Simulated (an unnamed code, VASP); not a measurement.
# HfO2: VASP beside the unnamed code, part 2 of 2

One calculation is typed for both programs; each brings its own data sets and cutoff. How far apart do they land?  The structure shown is the end of the VASP relaxation below.

VASP 6.6.1 and the unnamed code.

So far: The structure; VASP: relaxation, LDA.

### Step 3. The unnamed code: single point, LDA

Level of this step: the unnamed code beside VASP: Kohn-Sham DFT, plane waves, LDA (unnamed code).

The unnamed code runs on its default PAW (the set named soft_2) files.

The same cell, functional (in two slightly different forms), mesh and smearing now go to the unnamed code, which takes its cutoff from its data sets.

input.yaml

```yaml
crystal:
  lattice:
    - [5.18093808, 0.0, 0.0]
    - [0.0, 4.97986742, 0.0]
    - [0.0, 0.0, 4.99716912]
  atoms:
    - { symbol: Hf, position: [0.03300741, 0.26832558, 0.24324081] }
    - { symbol: Hf, position: [0.46699259, 0.26832558, 0.74324081] }
    - { symbol: Hf, position: [0.53300741, 0.73167442, 0.24324081] }
    - { symbol: Hf, position: [0.96699259, 0.73167442, 0.74324081] }
    - { symbol: O, position: [0.36907101, 0.07379857, 0.37864451] }
    - { symbol: O, position: [0.13092899, 0.07379857, 0.87864451] }
    - { symbol: O, position: [0.73661259, 0.45816268, 0.49111468] }
    - { symbol: O, position: [0.76338741, 0.45816268, 0.99111468] }
    - { symbol: O, position: [0.26338741, 0.54183732, 0.99111468] }
    - { symbol: O, position: [0.23661259, 0.54183732, 0.49111468] }
    - { symbol: O, position: [0.86907101, 0.92620143, 0.37864451] }
    - { symbol: O, position: [0.63092899, 0.92620143, 0.87864451] }
hamiltonian:
  xc: lda
  pseudopotentials: { kind: paw }
kpoints:
  mp_grid: { grid: [5, 6, 5] }
scf:
  occupations: { method: gaussian, width: 0.02 }
  n_extra_bands: 7
output:
  forces: true
  stress: true
  eigenvalues: true
```

Started as:

```console
dft run input.yaml --threads 4 --pin off --max-ram 9216MiB --backend cpu --events-out ev --progress --plain --runs-dir out
```

Numbers of over 12 decimals in the logs are rounded to 6 here.

Output:

```text
scf.n_extra_bands = 7 over 76 filled bands (N_el = 152.0): the run solves 83 bands
Engine: dft, aarch64-unknown-linux-gnu
Pseudopotentials: kind: paw
Pseudopotential: Hf, paw, valence charge 26, recommended cutoff 420 eV (normal), Hf.paw
Pseudopotential: O, paw, valence charge 6, recommended cutoff 420 eV (normal), O.paw
Functional definition: SPW92
  exchange = slater_x
  correlation = pw_c
Crystal: 12 atoms, lattice volume = 128.929 Å³
Basis set: ecut = 420 eV, 2553 PW (Γ)
Bands: 83, of which v1, the nominal top of the filled ones, is band 76 counted from 1 (75 counted from 0)
Symmetry: 4 space group operations
Space group: Pca21 (ITA 29), of the structure as read, at distance tolerance 5.1e-5 Å
k-points: 36 of 150 (time reversal used)
Non-local potential: Hf, projectors of the file, l = 0: 3, l = 1: 2, l = 2: 2, l = 3: 3
Non-local potential: O, projectors of the file, l = 0: 2, l = 1: 2, l = 2: 1
PAW form: soft (Blöchl's): semilocal exchange-correlation on the pseudo side does not see the compensation charge
PAW frozen core: Hf, regenerated for the run's functional, and the local potential with it (the file was generated under x = pbe(κ = 0.804, μ = 0.219515), c = pbe(β = 0.066725))
PAW frozen core: O, regenerated for the run's functional, and the local potential with it (the file was generated under x = pbe(κ = 0.804, μ = 0.219515), c = pbe(β = 0.066725))
PAW one-centre angular grid: Hf, 590 points (default); XC on 64 Gauss nodes
PAW one-centre angular grid: O, 110 points (default); XC on 64 Gauss nodes
Initial density: superposition of atomic densities (neutral atoms: chi_scale 0, normalization atom), corrected by the library's trained network
Initial wavefunctions: pseudopotential atomic-orbital guess
Functional: x = slater, c = lda
SCF iter   1: F=—  HF=-66372.598462 eV  |F-HF|=—  |Δ(HF+E_count)|=         —  Δρ=2.05e-2  dr2=4.73e-1  ethr=1.77e-3  ⟨swp⟩=5.9  Hψ=9866  notcnv=0
preconditioner: auto → Resta (q_TF=auto, 2.804 Å⁻¹)  ε∞=6.5  [insulator: Δε(μ)=4.113 eV  Ē_g=16.789 eV  σ=0.020 eV  W_gap=1.00  n_scr=48 (ndim 8)  ℏωp=39.2 eV  f_vac=0.034  D(μ)=0.00/eV (n_scr^D=0)  ε∞_Penn≈6.5]
SCF iter   2: F=—  HF=-66372.479208 eV  |F-HF|=—  |Δ(HF+E_count)|=   1.19e-1  Δρ=4.78e-3  dr2=1.04e-2  ethr=3.11e-4  ⟨swp⟩=2.0  Hψ=5559  notcnv=0  defer=79
SCF iter   3: F=—  HF=-66372.476680 eV  |F-HF|=—  |Δ(HF+E_count)|=   2.53e-3  Δρ=2.51e-3  dr2=4.09e-3  ethr=6.82e-6  ⟨swp⟩=2.0  Hψ=5019  notcnv=0  defer=79
SCF iter   4: F=—  HF=-66372.475986 eV  |F-HF|=—  |Δ(HF+E_count)|=   6.94e-4  Δρ=7.13e-4  dr2=4.70e-4  ethr=2.69e-6  ⟨swp⟩=2.0  Hψ=4553  notcnv=0  defer=79
SCF iter   5: F=—  HF=-66372.475598 eV  |F-HF|=—  |Δ(HF+E_count)|=   3.88e-4  Δρ=1.99e-4  dr2=4.32e-5  ethr=3.09e-7  ⟨swp⟩=2.6  Hψ=5343  notcnv=0  defer=79
SCF iter   6: F=—  HF=-66372.475633 eV  |F-HF|=—  |Δ(HF+E_count)|=   3.47e-5  Δρ=3.94e-5  dr2=3.01e-6  ethr=2.84e-8  ⟨swp⟩=2.0  Hψ=5631  notcnv=0  defer=79
SCF iter   7: F=—  HF=-66372.475632 eV  |F-HF|=—  |Δ(HF+E_count)|=   6.65e-7  Δρ=3.29e-5  dr2=9.83e-7  ethr=1.98e-9  ⟨swp⟩=2.0  Hψ=5099  notcnv=0  defer=79
SCF iter   8: F=-66372.475632 eV  HF=-66372.475632 eV  |F-HF|=6.47e-8  |Δ(HF+E_count)|=   2.03e-7  Δρ=7.72e-6  dr2=8.22e-8  ethr=6.58e-11  ⟨swp⟩=8.2  Hψ=14853  notcnv=0
SCF 1 converged in 8 iterations: F = -66372.475632 eV  dr2 = 8.22e-8
  greatest PAW one-centre occupation: 0.999 electrons in one spin orbital (limit 2), on the Hf atom at site 3 (counted from 0), in its partial waves of l = 3
SCF converged after 8 iterations
Free energy (F): -66372.475632 eV
Harris-Foulkes:  -66372.475632 eV  (|F-HF|=6.47e-8)
Internal energy: -66372.475632 eV  (E = F + TS)
E sigma→0 (E₀):  -66372.475632 eV
Fermi energy:    17.396762 eV
--- Per-component energies (eV) ---
  E_band       = 185.537952
  E_kinetic    = 3092.014533
  E_local      = -23180.972541  (includes V_loc(G=0)·N_el)
  E_nonlocal   = -4524.062020
  E_hartree    = 10624.132268
  E_xc         = -1773.158465
  E_vxc        = -1816.242640  (∫ρ·V_xc dr)
  E_paw        = -27921.881585  (= ΣΔE_a)
  E_vpaw       = 5366.522505  (= ΣTr[D̂ρ^β])
  E_aug_tail   = 0.020222  (compensation charges beyond the density's cutoff)
  E_ewald      = -22699.172387
  E_core_change = 10.604342  (= ΣΔE_core)
  E_smearing   = -0.000000  (= −TS)
  E_closure    = 0.000000  (closes the sum)
  Σ components = -66372.475632   (vs F -66372.475632, Δ=0.00e0)
--- Forces (eV/Å), atoms counted from 1 ---
  atom   1  Hf     0.00159333    -0.04658566     0.01134264
  atom   2  Hf    -0.00159333    -0.04658566     0.01134264
  atom   3  Hf     0.00159333     0.04658566     0.01134264
  atom   4  Hf    -0.00159333     0.04658566     0.01134264
  atom   5  O      0.01633705    -0.03870572    -0.01354428
  atom   6  O     -0.01633705    -0.03870572    -0.01354428
  atom   7  O     -0.02554103     0.00281329     0.00222560
  atom   8  O      0.02554103     0.00281329     0.00222560
  atom   9  O      0.02554103    -0.00281329     0.00222560
  atom  10  O     -0.02554103    -0.00281329     0.00222560
  atom  11  O      0.01633705     0.03870572    -0.01354428
  atom  12  O     -0.01633705     0.03870572    -0.01354428
  max |Σ_I F_I| component: 9.58e-5 eV/Å
--- Stress (GPa, compression-positive) ---
       -0.335139       0.000000       0.000000
        0.000000      -0.606907       0.000000
        0.000000       0.000000      -0.308412
  P = ⅓ Tr σ = -0.4168 GPa (-4.168 kbar)
--- Band table (eV; the first three rows and the last of 36) ---
  k-point 0: bands = [... 72 lower, 14.4963, 15.0654, 15.1872, 15.2264, 20.0785, 20.3586, 20.4601, 20.9404, ... 3 higher]
  k-point 1: bands = [... 72 lower, 14.3184, 15.0083, 15.1114, 15.1209, 19.9400, 20.3617, 20.3829, 20.8915, ... 3 higher]
  k-point 2: bands = [... 72 lower, 14.7701, 14.9684, 14.9835, 14.9844, 19.7426, 19.9465, 20.4193, 20.6014, ... 3 higher]
  k-point 35: bands = [... 72 lower, 14.1646, 14.4005, 14.4620, 14.6259, 19.6202, 19.7866, 19.9222, 20.1504, ... 3 higher]
```

The job ended after 13 s (4 threads of Arm Neoverse V1, shared host; peak memory 0.66 GiB; 49 s of CPU time).

Reading the cycles: dr2 is the Hartree energy of the density residual (eV), the measure of convergence; HF is the Harris–Foulkes estimate of the energy, which meets the free energy F at convergence.

The run ends at a pressure of -0.42 GPa, with forces up to 0.048 eV/Å.

### Step 4. Differences

Known differences besides the PAW data sets themselves: the two LDA forms differ slightly; the data sets hold 152 valence electrons in the unnamed code (default PAW (the set named soft_2) files) and 96 in VASP; the cutoff is 420 eV in the unnamed code and 520 eV in VASP; the unnamed code makes its cores anew for this functional, VASP keeps those of its LDA data sets. Total energies have different zeros and are not compared.

Both answers:

```tsv
quantity	unnamed code	VASP	difference
gap on the k mesh (eV)	4.341	4.315	+0.025
```

At this near-relaxed geometry the largest component of a force difference is 48 meV/Å.

### Step 5. Further runs

The difference is large enough to ask for its cause, so further runs change the set-up of one program at a time, as the table lists.

```tsv
run	r.m.s. force difference (meV/Å)
as above	23
cores kept as stored, as VASP does, whose cores stay as stored	22
The unnamed code's larger PAW set (cutoff 900 eV)	19
norm-conserving potentials (cutoff 1143 eV)	50
```

### Step 6. Outcome

| Item | Value |
| --- | --- |
| r.m.s. force difference (single point, LDA) | 23 meV/Å |

In words: The r.m.s. force difference is 23 meV/Å (single point, LDA), beyond the 12 meV/Å picked in this series as the mark of a large difference. For single point, LDA: no further run halves the r.m.s. force difference (one raises it to 50 meV/Å); only the unnamed code's side was varied. 1 further run on this material is not shown. How closely two codes agree says nothing of how well the functional describes the real material.

[Lines on the potential files, build, host, timing and source positions are cut from VASP's logs without a mark.]

[Logs are printed without paths, hosts, clocks, repeated set-up lines and the standing remarks that a program may print on its own settings, such as how far it seeks lower states.]

[Hosts, paths, dates, database ids (printed as entryN), source tags and the programs' standing remarks are cut or masked in the printed files.]
